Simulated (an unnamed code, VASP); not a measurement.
## AgBr: VASP beside the unnamed code

Wanted: the spread between two codes on one cell, functional and k mesh.

Program: the unnamed code. Level of theory: plane waves, with VASP 6.6.1 beside it; band structure at PBE-EpsX. Results are calculated unless marked as measured.

The database entry behind the starting cell differs from later determinations by our own check (about 0.6 % short of the room-temperature cell), so it need not match the best structure at ambient conditions.

## Step 1: The starting structure

Symmetry: Fm-3m, No. 225, cubic system. Conventional cell: a = 5.740 Å, b = 5.740 Å, c = 5.740 Å, α = 90.00°, β = 90.00°, γ = 90.00°. Ag has 6 Br at 2.87 Å nearest. Nearest to Br lie 6 Ag at 2.87 Å. Farther neighbours and most contacts between anions are not listed.

Coordinates:

```cif
data_structure
_symmetry_space_group_name_H-M 'P 1'
_symmetry_Int_Tables_number 1
_cell_length_a 4.0590
_cell_length_b 4.0590
_cell_length_c 4.0590
_cell_angle_alpha 60.000
_cell_angle_beta 60.000
_cell_angle_gamma 60.000
_cell_volume 47.29
loop_
_atom_site_label
_atom_site_type_symbol
_atom_site_fract_x
_atom_site_fract_y
_atom_site_fract_z
_atom_site_occupancy
Ag1 Ag 0.00000 0.00000 0.00000 1
Br2 Br 0.50000 0.50000 0.50000 1
```

## Step 2: VASP: band structure, PBE-EpsX

The same path points are solved in both programs, so levels can be compared one by one.

Lines of VASP's logs that name or quote its potential files are left out.

Input file INCAR:

```
SYSTEM = AgBr
PREC = Accurate
ENCUT = 400
EDIFF = 1E-06
NELM = 100
ISMEAR = 0
SIGMA = 0.02
LREAL = .FALSE.
ALGO = Normal
LHFCALC = .TRUE.
AEXX = 0.164
GGA = PE
LASPH = .TRUE.
NBANDS = 15
PRECFOCK = Fast
HFRCUT = -1
LORBIT = 11
LWAVE = .FALSE.
LCHARG = .FALSE.
KPAR = 4
```

Input file POSCAR:

```
AgBr
1.0
    0.0000000000      2.8701500000      2.8701500000
    2.8701500000      0.0000000000      2.8701500000
    2.8701500000      2.8701500000      0.0000000000
Ag Br
1 1
Direct
    0.0000000000      0.0000000000      0.0000000000
    0.5000000000      0.5000000000      0.5000000000
```

Input file KPOINTS:

```
Automatic mesh
0
Gamma
4 4 4
0 0 0
```

Input file KPOINTS_OPT:

```
Line mode
6
Line-mode
Reciprocal
  0.00000000   0.00000000   0.00000000 GAMMA
  0.50000000   0.00000000   0.50000000 X

  0.50000000   0.00000000   0.50000000 X
  0.50000000   0.25000000   0.75000000 W

  0.50000000   0.25000000   0.75000000 W
  0.37500000   0.37500000   0.75000000 K

  0.37500000   0.37500000   0.75000000 K
  0.00000000   0.00000000   0.00000000 GAMMA

  0.00000000   0.00000000   0.00000000 GAMMA
  0.50000000   0.50000000   0.50000000 L

  0.50000000   0.50000000   0.50000000 L
  0.62500000   0.25000000   0.62500000 U

  0.62500000   0.25000000   0.62500000 U
  0.50000000   0.25000000   0.75000000 W

  0.50000000   0.25000000   0.75000000 W
  0.50000000   0.50000000   0.50000000 L

  0.50000000   0.50000000   0.50000000 L
  0.37500000   0.37500000   0.75000000 K

  0.62500000   0.25000000   0.62500000 U
  0.50000000   0.00000000   0.50000000 X
```

PAW data sets: Ag and Br (PBE family, release 64).

Started as:

```sh
> mpirun -np 4 vasp_std
```

Numbers of over 12 decimals in the logs are rounded to 6 here.

Output:

```text
[banner, memory and clock lines left out]
running    4 mpi-ranks, on    1 nodes
 distrk:  each k-point on    1 cores,    4 groups
 distr:  one band on    1 cores,    1 groups

 POSCAR found type information on POSCAR AgBr
 POSCAR found :  2 types and       2 ions
 LDA part: xc-table for (Slater+PW92), standard interpolation
 found WAVECAR, reading the header
 POSCAR, INCAR and KPOINTS ok, starting setup
 FFT: planning ... GRIDC
 FFT: planning ... GRID_SOFT
 FFT: planning ... GRID
 HFRCUT set to (new)   8.973152
 reading WAVECAR
 the WAVECAR file was read successfully
 initial charge from wavefunction
 entering main loop
       N       E                     dE             d eps       ncg     rms          rms(c)
DAV:   1    -0.602809209161E+01   -0.60281E+01   -0.17981E-01   240   0.482E+00    0.817E-01
DAV:   2    -0.602786756626E+01    0.22453E-03   -0.29027E-02   247   0.205E+00    0.617E-01
DAV:   3    -0.602772163370E+01    0.14593E-03   -0.28449E-03   254   0.594E-01    0.381E-01
DAV:   4    -0.602772119251E+01    0.44119E-06   -0.11867E-04   275   0.962E-02    0.225E-01
DAV:   5    -0.602771358641E+01    0.76061E-05   -0.17160E-05   275   0.396E-02    0.133E-01
DAV:   6    -0.602771368202E+01   -0.95618E-07   -0.59297E-06   254   0.184E-02
   1 F= -.60277137E+01 E0= -.60277137E+01  d E =-.122714E-23
 Start KPOINTS_OPT (optional k-point list driver)
k-point batch [1-8\60]
       N       E                     dE             ncg
DAV:   1     0.628025654965E+03   -0.22681E+04      248
DAV:   2    -0.192016720898E+03   -0.82004E+03      268
DAV:   3    -0.223438742332E+03   -0.31422E+02      296
DAV:   4    -0.223732755106E+03   -0.29401E+00      338
DAV:   5    -0.223734208527E+03   -0.14534E-02      324
DAV:   6    -0.223734222362E+03   -0.13835E-04      296
DAV:   7    -0.223734222546E+03   -0.18447E-06      232
[...]
k-point batch [57-60\60]
       N       E                     dE             ncg
DAV:   1     0.245928254960E+04   -0.20190E+04      136
DAV:   2     0.210838679321E+04   -0.35090E+03      169
DAV:   3     0.209614718927E+04   -0.12240E+02      134
DAV:   4     0.209604059876E+04   -0.10659E+00      169
DAV:   5     0.209604010131E+04   -0.49746E-03      155
DAV:   6     0.209604009643E+04   -0.48807E-05      141
DAV:   7     0.209604009636E+04   -0.62947E-07      123
```

Parts of OUTCAR (step 2):

```text
ion  position               nearest neighbor table
   1  0.000  0.000  0.000-   2 2.87   2 2.87   2 2.87   2 2.87   2 2.87   2 2.87
   2  0.500  0.500  0.500-   1 2.87   1 2.87   1 2.87   1 2.87   1 2.87   1 2.87

  LATTYP: Found a face centered cubic cell.
 ALAT       =     5.7403000000

 Subroutine GETGRP returns: Found 48 space group operations
 (whereof 48 operations were pure point group operations)

The static configuration has the point symmetry O_h .

 Found      8 irreducible k-points:

   k-points           NKPTS =      8   k-points in BZ     NKDIM =     64   number of bands    NBANDS=     15

   dimension x,y,z NGX =    28 NGY =   28 NGZ =   28
   dimension x,y,z NGXF=    56 NGYF=   56 NGZF=   56

   ENCUT  =  400.0 eV  29.40 Ry    5.42 a.u.   6.62  6.62  6.62*2*pi/ulx,y,z

   NELECT =      18.0000    total number of electrons

 k-points in reciprocal lattice and weights: Automatic mesh
   0.00000000  0.00000000  0.00000000       0.016
   0.25000000  0.00000000  0.00000000       0.125
   0.50000000  0.00000000  0.00000000       0.062
   0.25000000  0.25000000  0.00000000       0.094
   0.50000000  0.25000000  0.00000000       0.375
  -0.25000000  0.25000000  0.00000000       0.188
   0.50000000  0.50000000  0.00000000       0.047
  -0.25000000  0.50000000  0.25000000       0.094

  exchange ACFDT corr.  =         0.00000000  see jH, gK, PRB 81, 115126

 average (electrostatic) potential at core
       1 -69.3217       2 -59.2500

 E-fermi :   2.9236

 k-point     1 :       0.0000    0.0000    0.0000
  band No.  band energies     occupation
    ...
      5      -0.3867      2.00000
      6      -0.3867      2.00000
      7       0.9109      2.00000
      8       0.9109      2.00000
      9       0.9109      2.00000
     10       4.7753      0.00000
     11      14.1011      0.00000
     12      14.1011      0.00000
     13      14.1011      0.00000
     14      15.2384      0.00000
    ...

 k-point     2 :       0.2500    0.0000    0.0000
  band No.  band energies     occupation
    ...
      5      -0.2376      2.00000
      6      -0.2376      2.00000
      7       0.2525      2.00000
      8       2.0082      2.00000
      9       2.0082      2.00000
     10       6.9954      0.00000
     11      11.3722      0.00000
     12      12.4641      0.00000
     13      12.4641      0.00000
     14      15.4422      0.00000
    ...

 k-point     3 :       0.5000    0.0000    0.0000
  band No.  band energies     occupation
    ...
      5      -0.0792      2.00000
      6      -0.0792      2.00000
      7       0.3602      2.00000
      8       2.7843      2.00000
      9       2.7843      2.00000
     10       7.7749      0.00000
     11      10.9539      0.00000
     12      10.9539      0.00000
     13      11.0676      0.00000
     14      16.4697      0.00000
    ...

  energy-cutoff  :      400.00
  volume of cell :       47.29
      direct lattice vectors                 reciprocal lattice vectors
     0.000000000  2.870150000  2.870150000    -0.174206923  0.174206923  0.174206923
     2.870150000  0.000000000  2.870150000     0.174206923 -0.174206923  0.174206923
     2.870150000  2.870150000  0.000000000     0.174206923  0.174206923 -0.174206923

 POSITION                                       TOTAL-FORCE (eV/Angst)
 -----------------------------------------------------------------------------------
      0.00000      0.00000      0.00000        -0.000000      0.000000     -0.000000
      2.87015      2.87015      2.87015         0.000000     -0.000000      0.000000
 -----------------------------------------------------------------------------------
    total drift:                               -0.000000     -0.000000     -0.000000

  FREE ENERGIE OF THE ION-ELECTRON SYSTEM (eV)
  ---------------------------------------------------
  free  energy   TOTEN  =        -6.0277136820 eV

  energy  without entropy=       -6.0277136820  energy(sigma->0) =       -6.02771368

 total charge
# of ion       s       p       d       tot
------------------------------------------
    1        0.208   0.146   9.400   9.755
    2        1.607   3.244   0.023   4.874
--------------------------------------------------
tot          1.815   3.390   9.423  14.629

[... 3 further parts left out ...]
```

The k-mesh is coarse for unscreened exact exchange, which converges slowly with it. Spin-orbit coupling is off here; it would split degenerate levels.

## Step 3: unnamed code: band structure, PBE-EpsX

The unnamed code runs on its default PAW (the set named soft_2) files.

The same cell, functional, mesh and smearing now go to the unnamed code, which takes its cutoff from its data sets.

Input file input.yaml:

```yaml
crystal:
  lattice:
    - [0.0, 2.87015, 2.87015]
    - [2.87015, 0.0, 2.87015]
    - [2.87015, 2.87015, 0.0]
  atoms:
    - { symbol: Ag, position: [0.0, 0.0, 0.0] }
    - { symbol: Br, position: [0.5, 0.5, 0.5] }
hamiltonian:
  xc: { exchange: pbe, correlation: pbe, exx: { coeff: 0.164 } }
  pseudopotentials: { kind: paw }
kpoints:
  mp_grid: { grid: [4, 4, 4] }
  band_path:
    path:
      - [0.0, 0.0, 0.0]
      - [0.5, 0.0, 0.5]
      - [0.5, 0.2, 0.7]
      - [0.4, 0.35, 0.75]
      - [0.15, 0.15, 0.3]
      - [0.2, 0.2, 0.2]
      - [0.5, 0.5, 0.5]
      - [0.55, 0.4, 0.55]
      - [0.6, 0.25, 0.65]
      - [0.5, 0.25, 0.75]
      - [0.5, 0.5, 0.5]
      - [0.375, 0.375, 0.75]
      - [0.5, 0.0, 0.5]
    npoints: 1
scf:
  occupations: { method: gaussian, width: 0.02 }
  n_extra_bands: 7
output:
  forces: true
  stress: true
  eigenvalues: true
```

Started as:

```sh
> dft run input.yaml --threads 4 --pin off --max-ram 9216MiB --backend cpu --events-out ev --progress --plain --runs-dir out
```

Output:

```text
Warning: output.stress: scf.convergence.dr2_threshold = 1e-7 eV (the SCF's general default) is looser than the 2e-10 eV advised for a printed stress (1e-10 eV for each atom of the cell: 2). What an SCF threshold leaves in a stress goes as its square root, and in the free energy as the threshold itself, and one threshold admits the most on a small cell: [figures from the program's tests cut] Set scf.convergence.dr2_threshold to 2e-10 eV or tighter. The threshold is an SCF's pass mark: one that does not reach it within its budget of iterations ends unconverged, or closes short of it on a stop that the run arms, and scf.convergence.dr2_threshold's page says what that costs each kind of run
Warning: output.stress: scf.exx.energy_threshold = 1e-6 eV is looser than the 2e-8 eV advised for a stress under a hybrid functional (1e-8 eV for each atom of the cell: 2). Every SCF of the exchange loop can meet its threshold on dr2 while the loop round them stops early: no threshold on dr2 bounds what that leaves in the stress. Set scf.exx.energy_threshold to 2e-8 eV or tighter. The threshold is the loop's pass mark: a loop that does not reach it within its budget of cycles ends unconverged, and scf.exx.energy_threshold's page has the law
scf.n_extra_bands = 7 over 13 filled bands (N_el = 26.0): the run solves 20 bands
Engine: dft, x86_64-unknown-linux-gnu
Pseudopotentials: kind: paw
Pseudopotential: Ag, paw, valence charge 19, recommended cutoff 420 eV (normal), Ag.paw
Pseudopotential: Br, paw, valence charge 7, recommended cutoff 420 eV (normal), Br.paw
Functional definition: unnamed
  parameter a_1 = 0.164
  exchange = (1 - a_1)*pbe_x + a_1*exact_x
  correlation = pbe_c
Crystal: 2 atoms, lattice volume = 47.287 Å³
Basis set: ecut = 420 eV, 941 PW (Γ), exchange–correlation on 60×60×60 points (8 copies of the dense FFT grid, shifted against one another)
Bands: 20, of which v1, the nominal top of the filled ones, is band 13 counted from 1 (12 counted from 0)
Symmetry: 48 space group operations
Space group: Fm-3m (ITA 225), of the structure as read, at distance tolerance 3.6e-5 Å
k-points: 8 of 64
Non-local potential: Ag, projectors of the file, l = 0: 3, l = 1: 2, l = 2: 2, l = 3: 1
Non-local potential: Br, projectors of the file, l = 0: 2, l = 1: 2, l = 2: 2
PAW form: soft (Blöchl's): semilocal exchange-correlation on the pseudo side does not see the compensation charge
PAW frozen core: Ag, regenerated for the run's functional, and the local potential with it (the file was generated under x = pbe(κ = 0.804, μ = 0.219515), c = pbe(β = 0.066725))
PAW frozen core: Br, regenerated for the run's functional, and the local potential with it (the file was generated under x = pbe(κ = 0.804, μ = 0.219515), c = pbe(β = 0.066725))
PAW one-centre angular grid: Ag, 590 points (default); XC on 64 Gauss nodes
PAW one-centre angular grid: Br, 110 points (default); XC on 64 Gauss nodes
Initial density: superposition of atomic densities (neutral atoms: chi_scale 0, normalization atom), corrected by the library's trained network
Initial wavefunctions: pseudopotential atomic-orbital guess
Functional: x = pbe(κ = 0.804, μ = 0.219515), c = pbe(β = 0.066725), warm-up for x = 0.836 pbe(κ = 0.804, μ = 0.219515) + 0.164 exact, c = pbe(β = 0.066725)
SCF iter   1: F=—  HF=-10374.321734 eV  |F-HF|=—  |Δ(HF+E_count)|=         —  Δρ=9.22e-4  dr2=2.44e-4  ethr=1.77e-3  ⟨swp⟩=10.0  Hψ=758  notcnv=0
preconditioner: auto → none  [insulator: Δε(μ)=0.657 eV  Ē_g=13.315 eV  σ=0.020 eV  W_gap=1.00  n_scr=14 (ndim 8)  ℏωp=22.9 eV  f_vac=0.022  D(μ)=0.00/eV (n_scr^D=0)]
SCF iter   2: F=—  HF=-10374.322023 eV  |F-HF|=—  |Δ(HF+E_count)|=   2.88e-4  Δρ=3.50e-4  dr2=4.58e-5  ethr=9.40e-7  ⟨swp⟩=4.8  Hψ=487  notcnv=0  defer=2
SCF iter   3: F=-10374.322039 eV  HF=-10374.322031 eV  |F-HF|=8.47e-6  |Δ(HF+E_count)|=   7.63e-6  Δρ=1.67e-4  dr2=6.93e-6  ethr=1.76e-7  ⟨swp⟩=3.0  Hψ=312  notcnv=0
SCF 1 stopped early in 3 iterations: F = -10374.322039 eV  dr2 = 6.93e-6
  greatest PAW one-centre occupation: 1.000 electrons in one spin orbital (limit 2), on the Ag atom at site 0 (counted from 0), in its partial waves of l = 0
Initial density: handed on by an earlier stage of this run
Initial wavefunctions: those handed on with the density
Functional: x = 0.836 pbe(κ = 0.804, μ = 0.219515) + 0.164 exact, c = pbe(β = 0.066725)
Frozen-core exchange: fock
SCF iter   1: F=—  HF=-10377.382121 eV  |F-HF|=—  |Δ(HF+E_count)|=         —  Δρ=5.94e-3  dr2=1.67e-2  ethr=2.67e-7  ⟨swp⟩=6.1  Hψ=747  notcnv=0
preconditioner: auto → none  [insulator: Δε(μ)=2.001 eV  Ē_g=15.159 eV  σ=0.020 eV  W_gap=1.00  n_scr=14 (ndim 8)  ℏωp=22.9 eV  f_vac=0.022  D(μ)=0.00/eV (n_scr^D=0)]
SCF iter   2: F=—  HF=-10377.378171 eV  |F-HF|=—  |Δ(HF+E_count)|=   3.95e-3  Δρ=2.57e-3  dr2=2.22e-3  ethr=2.67e-7  ⟨swp⟩=4.9  Hψ=518  notcnv=0
SCF iter   3: F=—  HF=-10377.381389 eV  |F-HF|=—  |Δ(HF+E_count)|=   3.22e-3  Δρ=1.40e-3  dr2=7.03e-4  ethr=2.67e-7  ⟨swp⟩=4.2  Hψ=457  notcnv=0
SCF iter   4: F=—  HF=-10377.381256 eV  |F-HF|=—  |Δ(HF+E_count)|=   1.33e-4  Δρ=5.38e-4  dr2=8.51e-5  ethr=2.67e-7  ⟨swp⟩=3.0  Hψ=336  notcnv=0
SCF iter   5: F=—  HF=-10377.381340 eV  |F-HF|=—  |Δ(HF+E_count)|=   8.33e-5  Δρ=2.08e-4  dr2=1.85e-5  ethr=2.67e-7  ⟨swp⟩=2.4  Hψ=272  notcnv=0
iter 6 solved again at ethr=2.47e-10 eV; its pass at ethr=6.72e-8 eV (dr2=6.41e-8 eV) is discarded
SCF iter   6: F=-10377.381335 eV  HF=-10377.381335 eV  |F-HF|=6.06e-8  |Δ(HF+E_count)|=   4.41e-6  Δρ=1.76e-5  dr2=1.06e-6  ethr=2.47e-10  ⟨swp⟩=4.0  Hψ=709  notcnv=0  defer=4
SCF 2 stopped early in 6 iterations: F = -10377.381335 eV  dr2 = 1.06e-6
  greatest PAW one-centre occupation: 1.000 electrons in one spin orbital (limit 2), on the Ag atom at site 0 (counted from 0), in its partial waves of l = 1
hybrid outer 1: dexx = +4.294e-3 eV, tail = 4.86e-6 eV
Frozen-core exchange: fock
SCF iter   1: F=—  HF=-10377.381448 eV  |F-HF|=—  |Δ(HF+E_count)|=         —  Δρ=2.63e-5  dr2=9.60e-8  ethr=9.34e-8  ⟨swp⟩=3.6  Hψ=413  notcnv=0
preconditioner: auto → none  [insulator: Δε(μ)=1.992 eV  Ē_g=15.098 eV  σ=0.020 eV  W_gap=1.00  n_scr=14 (ndim 8)  ℏωp=22.9 eV  f_vac=0.025  D(μ)=0.00/eV (n_scr^D=0)]
SCF iter   2: F=—  HF=-10377.381448 eV  |F-HF|=—  |Δ(HF+E_count)|=   9.70e-9  Δρ=7.37e-6  dr2=1.13e-8  ethr=3.58e-10  ⟨swp⟩=3.0  Hψ=325  notcnv=0
SCF iter   3: F=-10377.381448 eV  HF=-10377.381448 eV  |F-HF|=1.18e-9  |Δ(HF+E_count)|=   4.64e-9  Δρ=1.88e-6  dr2=4.11e-9  ethr=3.37e-11  ⟨swp⟩=3.1  Hψ=323  notcnv=0
SCF 3 converged in 3 iterations: F = -10377.381448 eV  dr2 = 4.11e-9
  Residual-converged pass: ⟨swp⟩=3.0  Hψ=283  notcnv=0  max |occ|·‖R‖ = 2.4e-6 eV (tolerance 2.4e-6 eV)  dr2=4.12e-9  dr2_onsite=9.60e-11  max |Δocc| = 0.0e0
hybrid outer 2: dexx = +5.618e-8 eV, tail = 1.01e-8 eV, Δε = 6.41e-4 eV (about 2.78e-5 eV left of the loop's levels)
NSCF: frozen V_eff on 13 k-points
hybrid SCF converged: 2 outer / 9 inner (+3 warm-up), last move |dexx| = 5.62e-8 eV, tail = 1.01e-8 eV
Stability not checked: this state was not tested for a lower state beside it, because the functional holds exact exchange (a hybrid, or Hartree-Fock), whose exchange loop this test does not read (fock_operator; see scf.lower_state_search)
Free energy (F): -10377.381448 eV
Frozen-core exchange: fock
Harris-Foulkes:  -10377.381448 eV  (|F-HF|=1.18e-9)
Internal energy: -10377.381448 eV  (E = F + TS)
E sigma→0 (E₀):  -10377.381448 eV
Fermi energy:    8.375735 eV
--- Per-component energies (eV) ---
  E_band       = -405.961322
  E_kinetic    = 662.614085
  E_local      = -3329.480193  (includes V_loc(G=0)·N_el)
  E_nonlocal   = 154.732794
  E_hartree    = 1460.086391
  E_xc         = -379.273522
  E_vxc        = -285.638157  (∫ρ·V_xc dr)
  E_exx        = -68.392041  (= α·E_x^exact, valence–valence)
  E_paw        = -6155.737218  (= ΣΔE_a)
  E_vpaw       = -391.581631  (= ΣTr[D̂ρ^β])
  E_aug_tail   = 0.000320  (compensation charges beyond the density's cutoff)
  E_ewald      = -2721.318514
  E_core_change = -0.613550  (= ΣΔE_core)
  E_smearing   = -0.000000  (= −TS)
  E_closure    = 0.000000  (closes the sum)
  Σ components = -10377.381448   (vs F -10377.381448, Δ=0.00e0)
--- Forces (eV/Å), atoms counted from 1 ---
  atom   1  Ag    -0.00000000     0.00000000    -0.00000000
  atom   2  Br     0.00000000    -0.00000000    -0.00000000
  max |Σ_I F_I| component: 1.74e-30 eV/Å
--- Stress (GPa, compression-positive) ---
        2.299939      -0.000000       0.000000
       -0.000000       2.299939      -0.000000
       -0.000000      -0.000000       2.299939
  P = ⅓ Tr σ = 2.2999 GPa (22.999 kbar)
--- Band table (eV; the first three rows and the last of 8) ---
  k-point 0: bands = [... 9 lower, 4.1892, 5.5107, 5.5107, 5.5107, 9.3717, 18.7045, 18.7045, 18.7045, ... 3 higher]
  k-point 1: bands = [... 9 lower, 4.3379, 4.8358, 6.6013, 6.6013, 11.5985, 15.9672, 17.0628, 17.0628, ... 3 higher]
  k-point 2: bands = [... 9 lower, 4.4958, 4.9390, 7.3793, 7.3793, 12.3690, 15.5487, 15.5487, 15.6611, ... 3 higher]
  k-point 7: bands = [... 9 lower, 4.6062, 4.8196, 4.8196, 5.7652, 12.5955, 15.9897, 16.4252, 16.4252, ... 3 higher]
```

It took 13 s on 4 threads of Intel Xeon Platinum 8375C at 2.90GHz (Ice Lake), shared host; peak memory 0.77 GiB.

## Step 4: Comparison

Known differences besides the PAW data sets themselves: exact exchange at q = 0 is treated differently, which shows on coarse meshes; VASP keeps PBE cores, the unnamed code makes them for the functional; the data sets hold 26 valence electrons in the unnamed code (default PAW (the set named soft_2) files) and 18 in VASP; the cutoff is 420 eV in the unnamed code and 400 eV in VASP; VASP takes a coarser grid for exact exchange (PRECFOCK = Fast). Total energies have different zeros and are not compared.

Compared:

```tsv
quantity	unnamed code	VASP	difference
gap over the path points (eV)	1.992	1.991	+0.002
```

Levels at points of the path, from each program's valence-band top (eV; 4 filled, then empty):

```tsv
k (reciprocal lattice)	unnamed code	VASP
0.000 0.000 0.000	-3.19 -1.87 -1.87 -1.87 1.99 11.32 11.32	-3.17 -1.87 -1.87 -1.87 1.99 11.32 11.32
0.500 0.000 0.500	-2.83 -2.78 -2.78 -2.68 2.99 8.31 10.58	-2.84 -2.76 -2.76 -2.66 2.99 8.31 10.58
0.500 0.200 0.700	-2.77 -2.60 -2.56 -1.66 4.87 8.73 9.07	-2.76 -2.58 -2.55 -1.65 4.87 8.73 9.06
0.400 0.350 0.750	-2.83 -2.54 -2.28 -1.33 4.45 8.21 9.64	-2.81 -2.52 -2.27 -1.32 4.45 8.21 9.64
0.150 0.150 0.300	-3.02 -2.26 -1.83 -0.50 4.38 8.84 9.09	-3.00 -2.25 -1.83 -0.50 4.36 8.83 9.09
0.200 0.200 0.200	-3.09 -2.52 -1.05 -1.05 3.69 9.05 10.24	-3.07 -2.51 -1.05 -1.05 3.68 9.06 10.24
0.500 0.500 0.500	-2.88 -2.44 0.00 0.00 4.99 8.17 8.17	-2.86 -2.42 0.00 0.00 4.99 8.17 8.17
0.550 0.400 0.550	-2.88 -2.47 -0.78 -0.29 5.77 6.66 8.76	-2.86 -2.45 -0.77 -0.29 5.77 6.66 8.76
0.600 0.250 0.650	-2.83 -2.54 -2.28 -1.33 4.45 8.21 9.64	-2.81 -2.52 -2.27 -1.32 4.45 8.21 9.64
0.500 0.250 0.750	-2.77 -2.56 -2.56 -1.61 5.22 8.61 9.05	-2.76 -2.55 -2.55 -1.60 5.22 8.60 9.04
```

Among the levels compared (up to four filled and three empty ones at each point), filled levels agree within 20 meV and empty ones within 12 meV.

## Step 5: Results

```json
{
 "difference in gap over the path points (band structure, PBE-EpsX)": "0.0017 eV"
}
```

The difference in gap over the path points is 0.0017 eV (band structure, PBE-EpsX), within the 0.08 eV picked in this series as the mark of a large difference. How closely two codes agree says nothing of how well the functional describes the real material.

[Lines on the potential files, build, host, timing and source positions are cut from VASP's logs without a mark.]

[Logs are printed without paths, hosts, clocks, repeated set-up lines and the standing remarks that a program may print on its own settings, such as how far it seeks lower states.]

[Hosts, paths, dates, database ids (printed as entryN), source tags and the programs' standing remarks are cut or masked in the printed files.]
